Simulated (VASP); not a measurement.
# Cr3SnN (Pm-3m) in VASP: single point with LDA

Aim: the single point of Cr3SnN with LDA.

Program: VASP 6.6.1. These are calculated values, not measurements. Logs are shortened: lines on timing, memory, paths and dates and some standing lists are left out, and cuts for length are marked.

## 1. The cell of the first run

Symmetry: Pm-3m, No. 221, cubic system. The conventional cell has a = 3.937 Å, b = 3.937 Å, c = 3.937 Å, α = 90.00°, β = 90.00°, γ = 90.00°. Within 2.6 Å of Cr (site symmetry 4/mmm) lie 2 N at 1.97 Å. Sn (site symmetry m-3m) has 12 Cr at 2.78 Å and 8 N at 3.41 Å within 3.7 Å. Within 2.6 Å of N (site symmetry m-3m) lie 6 Cr at 1.97 Å.

## 2. Single point, LDA, collinear spin, ferromagnetic start

File INCAR:

```
SYSTEM = Cr3SnN
PREC     = Accurate       ! precision mode
ENCUT    = 520            ! plane-wave cutoff, eV
EDIFF    = 1E-6           ! SCF threshold, eV
ISMEAR   = -1             ! smearing method
SIGMA    = 0.1            ! smearing width, eV
LREAL    = .False.        ! projectors in reciprocal space
LASPH    = .True.         ! aspherical terms in the spheres
NELM     = 150            ! most SCF steps
ALGO     = Normal         ! electronic algorithm
ISIF     = 2              ! what is computed and relaxed
LWAVE    = .False.        ! write WAVECAR
LCHARG   = .False.        ! write CHGCAR
ISPIN    = 2              ! spin polarisation
MAGMOM   = 2.5 2.5 2.5 0 0 ! initial moments
LORBIT   = 11             ! projections on sites
LMAXMIX  = 4              ! l up to which the mixer works
GGA      = CA             ! functional
NBANDS   = 40             ! bands
```

File KPOINTS:

```
regular mesh
0
Gamma
  10 10 10
  0 0 0
```

File POSCAR:

```
Cr3SnN
1.0
    3.9368860000      0.0000000000      0.0000000000
    0.0000000000      3.9368860000      0.0000000000
    0.0000000000      0.0000000000      3.9368860000
Cr Sn N
3 1 1
Direct
    0.5000000000      0.0000000000      0.5000000000
    0.0000000000      0.5000000000      0.5000000000
    0.5000000000      0.5000000000      0.0000000000
    0.0000000000      0.0000000000      0.0000000000
    0.5000000000      0.5000000000      0.5000000000
```

Potentials or basis: VASP PAW LDA potentials, release 64 (Cr_pv, Sn_d, N).

Command:

```sh
> cat potpaw_LDA.64/Cr_pv/POTCAR potpaw_LDA.64/Sn_d/POTCAR potpaw_LDA.64/N/POTCAR > POTCAR
> mpirun -np 1 vasp_std > vasp.out
```

OUTCAR:

```text
SYSTEM = Cr3SnN
   PREC = Accurate
   ENCUT = 520
   EDIFF = 1E-6
   ISMEAR = -1
   LREAL = .False.
   LASPH = .True.
   NELM = 150
   ISIF = 2
   ISPIN = 2
   LORBIT = 11
   GGA = CA

 ion  position               nearest neighbor table
   1  0.500  0.000  0.500-   5 1.97   5 1.97   4 2.78   2 2.78   3 2.78   4 2.78   2 2.78   3 2.78
                             3 2.78   3 2.78   2 2.78   4 2.78   4 2.78   2 2.78
   2  0.000  0.500  0.500-   5 1.97   5 1.97   4 2.78   1 2.78   3 2.78   4 2.78   1 2.78   4 2.78
                             4 2.78   1 2.78   3 2.78   3 2.78   3 2.78   1 2.78
   3  0.500  0.500  0.000-   5 1.97   5 1.97   4 2.78   1 2.78   1 2.78   2 2.78   2 2.78   1 2.78
                             4 2.78   1 2.78   2 2.78   4 2.78   2 2.78   4 2.78
   4  0.000  0.000  0.000-   1 2.78   2 2.78   3 2.78   1 2.78   2 2.78   2 2.78   3 2.78   2 2.78
                             1 2.78   3 2.78   1 2.78   3 2.78
   5  0.500  0.500  0.500-   1 1.97   2 1.97   3 1.97   3 1.97   1 1.97   2 1.97

  LATTYP: Found a simple cubic cell.
 ALAT       =     3.9368860000

  Lattice vectors:

 A1 = (   3.9368860000,   0.0000000000,   0.0000000000)
 A2 = (   0.0000000000,   3.9368860000,   0.0000000000)
 A3 = (   0.0000000000,   0.0000000000,   3.9368860000)

Analysis of symmetry for initial positions (statically):
=====================================================================
 Subroutine PRICEL returns:
 Original cell was already a primitive cell.

 Routine SETGRP: Setting up the symmetry group for a
 simple cubic supercell.

 Subroutine GETGRP returns: Found 48 space group operations
 (whereof 48 operations were pure point group operations)
 out of a pool of 48 trial point group operations.

The static configuration has the point symmetry O_h .

Analysis of symmetry for dynamics (positions and initial velocities):
=====================================================================
 Subroutine PRICEL returns:
 Original cell was already a primitive cell.

 Routine SETGRP: Setting up the symmetry group for a
 simple cubic supercell.

 Subroutine GETGRP returns: Found 48 space group operations
 (whereof 48 operations were pure point group operations)
 out of a pool of 48 trial point group operations.

The dynamic configuration has the point symmetry O_h .

Analysis of structural, dynamic, and magnetic symmetry:
=====================================================================
 Subroutine PRICEL returns:
 Original cell was already a primitive cell.

 Routine SETGRP: Setting up the symmetry group for a
 simple cubic supercell.

 Subroutine GETGRP returns: Found 48 space group operations
 (whereof 48 operations were pure point group operations)
 out of a pool of 48 trial point group operations.

The overall configuration has the point symmetry O_h .

 Subroutine INISYM returns: Found 48 space group operations
 (whereof 48 operations are pure point group operations),
 and found     1 'primitive' translations

----------------------------------------------------------------------------------------

                                     Primitive cell

  volume of cell :      61.0181

  direct lattice vectors                    reciprocal lattice vectors
     3.936886000  0.000000000  0.000000000     0.254007863  0.000000000  0.000000000
     0.000000000  3.936886000  0.000000000     0.000000000  0.254007863  0.000000000
     0.000000000  0.000000000  3.936886000     0.000000000  0.000000000  0.254007863

  length of vectors
     3.936886000  3.936886000  3.936886000     0.254007863  0.254007863  0.254007863

  position of ions in fractional coordinates (direct lattice)
     0.500000000  0.000000000  0.500000000
     0.000000000  0.500000000  0.500000000
     0.500000000  0.500000000  0.000000000
     0.000000000  0.000000000  0.000000000
     0.500000000  0.500000000  0.500000000

  ion indices of the primitive-cell ions
   primitive index   ion index
                 1           1
                 2           2
                 3           3
                 4           4
                 5           5

----------------------------------------------------------------------------------------

 KPOINTS: regular mesh

Automatic generation of k-mesh.
[... 46 lines left out ...]
  0.300000  0.100000  0.100000     24.000000
 [... further k-points ...]
   k-points           NKPTS =     56   k-points in BZ     NKDIM =     56   number of bands    NBANDS=     40
   number of dos      NEDOS =    301   number of ions     NIONS =      5
   total plane-waves  NPLWV =  27000
   dimension x,y,z NGX =    30 NGY =   30 NGZ =   30
   dimension x,y,z NGXF=    60 NGYF=   60 NGZF=   60
   ions per type =               3   1   1
   NGX,Y,Z   is equivalent  to a cutoff of  12.67, 12.67, 12.67 a.u.
   NGXF,Y,Z  is equivalent  to a cutoff of  25.34, 25.34, 25.34 a.u.
 SYSTEM =  Cr3SnN
   PREC   = accura    normal or accurate (medium, high low for compatibility)
   ISTART =      0    job   : 0-new  1-cont  2-samecut
   ICHARG =      2    charge: 1-file 2-atom 10-const
   ISPIN  =      2    spin polarized calculation?
   LNONCOLLINEAR =      F non collinear calculations
   LSORBIT =      F    spin-orbit coupling
   LASPH  =      T    aspherical Exc in radial PAW
   ENCUT  =  520.0 eV  38.22 Ry    6.18 a.u.   7.32  7.32  7.32*2*pi/ulx,y,z
   NELM   =    150;   NELMIN=  2; NELMDL= -5     # of ELM steps
   EDIFF  = 0.1E-05   stopping-criterion for ELM
   LREAL  =      F    real-space projection
   EDIFFG = 0.1E-04   stopping-criterion for IOM
   NSW    =      0    number of steps for IOM
   IBRION =     -1    ionic relax: 0-MD 1-quasi-New 2-CG
   NFREE  =      0    steps in history (QN), initial steepest desc. (CG)
   ISIF   =      2    stress and relaxation
   ISYM   =      2    0-nonsym 1-usesym 2-fastsym
   POTIM  = 0.5000    time-step for ionic-motion
   TEBEG  =    0.0;   TEEND  =   0.0 temperature during run
   PSTRESS=    0.0 pullay stress
   NELECT =      55.0000    total number of electrons
   NUPDOWN=      -1.0000    fix difference up-down
   EMIN   =  10.00;   EMAX   =-10.00  energy-range for DOS
   EFERMI =   0.00;   METHOD = LEGACY
   ISMEAR =    -1;   SIGMA  =   0.10  broadening in eV -4-tet -1-fermi 0-gaus
   EFERMI_NEDOS =   21; number of points for ismear=-14 and -15
   IALGO  =     38    algorithm
   IMIX   =      4    mixing-type and parameters
     AMIX     =   0.40;   BMIX     =  1.00
     AMIX_MAG =   1.60;   BMIX_MAG =  1.00
  volume/ion in A,a.u.               =      12.20        82.35
  Fermi-wavevector in a.u.,A,eV,Ry     =   1.581404  2.988421 34.025984  2.500839
  Thomas-Fermi vector in A             =   2.681485
   LORBIT       =     11    0 simple, 1 ext, 2 COOP (PROOUT), +10 PAW based schemes
   GGA     = CA    functional components
   LHFCALC =     F    Hartree Fock is set to
   AEXX    =    0.0000 exact exchange contribution
   IVDW    =     0    specifies the selected vdW correction
   LEPSILON=     F    determine dielectric tensor
   LRPA    =     F    only Hartree local field effects (RPA)
 spin polarized calculation
  energy-cutoff  :      520.00
  volume of cell :       61.02
 maximum number of plane-waves:      1657
 NGX is ok and might be reduce to    30
   NGX = 15   NGY = 15   NGZ = 15

 number of electron      55.0000042 magnetization       0.0049519

 number of electron      55.0000042 magnetization      -0.0026104

 Free energy of the ion-electron system (eV)
  ---------------------------------------------------
  ext. energy  EPLUGINS =         0.00000000
  ---------------------------------------------------
  free energy    TOTEN  =       -46.63190026 eV

  energy without entropy =      -46.41012952  energy(sigma->0) =      -46.52101489

 E-fermi :  11.0117     XC(G=0): -13.2964

 val. band max:       11.0095258553   @ k =   0.3000   0.3000   0.2000
 cond. band min:      11.0160410738   @ k =   0.5000   0.1000   0.1000
 fundamental gap:      0.0065152185
 Fermi energy:        11.0117159403

 spin component 1

 k-point     1 :       0.0000    0.0000    0.0000
  band No.  band energies     occupation
      1     -31.9207      1.00000
      2     -31.9207      1.00000
      3     -31.9207      1.00000
      4     -31.6646      1.00000
      5     -31.6646      1.00000
      6     -31.6646      1.00000
[... 997 lines left out ...]
     38      16.6448      0.00000
     39      16.6472      0.00000

 [... further k-points ...]

 spin component 2

 k-point     1 :       0.0000    0.0000    0.0000
  band No.  band energies     occupation
      1     -31.9212      1.00000
      2     -31.9212      1.00000
      3     -31.9212      1.00000
      4     -31.6653      1.00000
      5     -31.6653      1.00000
      6     -31.6653      1.00000
[... 997 lines left out ...]
     38      16.6438      0.00000
     39      16.6462      0.00000

 [... further k-points ...]

 [bands above 39 left out]

------------------------ aborting loop because EDIFF is reached ----------------------------------------

  FORCE on cell =-STRESS in cart. coord.  units (eV):
  Direction    XX          YY          ZZ          XY          YZ          ZX
  --------------------------------------------------------------------------------------
  -------------------------------------------------------------------------------------
  Total       -6.0114546     -6.0114546     -6.0114546      0.0000000      0.0000000     -0.0000000
  in kB     -157.8452927   -157.8452927   -157.8452927      0.0000000      0.0000000     -0.0000000
  external PRESSURE =    -157.8452927 kB  Pullay stress =       0.0000000 kB

 VOLUME and BASIS-vectors are now :
 -----------------------------------------------------------------------------
  energy-cutoff  :      520.00
  volume of cell :       61.02
      direct lattice vectors                 reciprocal lattice vectors
     3.936886000  0.000000000  0.000000000     0.254007863  0.000000000  0.000000000
     0.000000000  3.936886000  0.000000000     0.000000000  0.254007863  0.000000000
     0.000000000  0.000000000  3.936886000     0.000000000  0.000000000  0.254007863

 POSITION                                       TOTAL-FORCE (eV/Angst)
 -----------------------------------------------------------------------------------
      1.96844      0.00000      1.96844         0.000000      0.000000      0.000000
      0.00000      1.96844      1.96844         0.000000      0.000000      0.000000
      1.96844      1.96844      0.00000         0.000000      0.000000      0.000000
      0.00000      0.00000      0.00000         0.000000      0.000000      0.000000
      1.96844      1.96844      1.96844         0.000000      0.000000      0.000000
 -----------------------------------------------------------------------------------
    total drift:                                0.000000      0.000000     -0.000000

  FREE ENERGIE OF THE ION-ELECTRON SYSTEM (eV)
  ---------------------------------------------------
  free  energy   TOTEN  =       -46.6319002563 eV

  energy  without entropy=      -46.4101295205  energy(sigma->0) =      -46.52101489

 total charge

# of ion       s       p       d       tot
------------------------------------------
    1        0.293   6.324   4.346  10.963
    2        0.293   6.324   4.346  10.963
    3        0.293   6.324   4.346  10.963
    4        1.095   1.406  10.076  12.577
    5        1.233   2.487   0.000   3.720
--------------------------------------------------
tot          3.208  22.863  23.114  49.185

 magnetization (x)

# of ion       s       p       d       tot
------------------------------------------
    1        0.000   0.000  -0.001  -0.001
    2        0.000   0.000  -0.001  -0.001
    3        0.000   0.000  -0.001  -0.001
    4        0.000   0.000  -0.000   0.000
    5        0.000  -0.000   0.000  -0.000
--------------------------------------------------
tot          0.000   0.000  -0.002  -0.002
```

Run time: 4.4 min. Hardware: 1 thread of Intel Xeon Platinum 8488C (Sapphire Rapids), shared host; peak memory 0.3 GiB.

What came out:

```yaml
Free_energy: -46.6319 eV
Pressure: -15.8 GPa
Net_moment: 0.00 μB per cell
Valence_electrons_inside_the_program's_atomic_spheres: Cr 10.96; Sn 12.58; N 3.72
```

Levels at points of the mesh, in eV from the Fermi level:
Spin up:
```csv
k point,band 24,band 25,band 26,band 27,band 28,band 29,band 30,band 31,band 32,band 33
"(0.00, 0.00, 0.00)",-2.64,-0.04,-0.04,-0.04,0.41,0.41,0.88,0.88,0.88,1.44
"(0.50, 0.00, 0.00)",-1.47,-0.76,-0.49,-0.09,-0.09,0.14,0.62,1.10,1.10,1.61
"(0.50, 0.50, 0.00)",-1.12,-1.03,-1.03,-0.16,-0.09,0.34,0.38,0.46,1.62,1.79
"(0.50, 0.50, 0.50)",-1.24,-1.24,-0.95,-0.95,-0.95,0.34,0.34,1.40,1.40,1.40
```
Spin down:
| k point | band 24 | band 25 | band 26 | band 27 | band 28 | band 29 | band 30 | band 31 | band 32 | band 33 |
| --- | --- | --- | --- | --- | --- | --- | --- | --- | --- | --- |
| (0.00, 0.00, 0.00) | -2.64 | -0.04 | -0.04 | -0.04 | 0.41 | 0.41 | 0.88 | 0.88 | 0.88 | 1.44 |
| (0.50, 0.00, 0.00) | -1.47 | -0.76 | -0.49 | -0.09 | -0.09 | 0.14 | 0.62 | 1.09 | 1.09 | 1.61 |
| (0.50, 0.50, 0.00) | -1.12 | -1.03 | -1.03 | -0.16 | -0.09 | 0.34 | 0.38 | 0.46 | 1.62 | 1.79 |
| (0.50, 0.50, 0.50) | -1.24 | -1.24 | -0.95 | -0.95 | -0.95 | 0.34 | 0.34 | 1.40 | 1.40 | 1.40 |

Caveat: the cell stands under tension; spin-orbit coupling is left out, which moves the levels of the heavy elements.
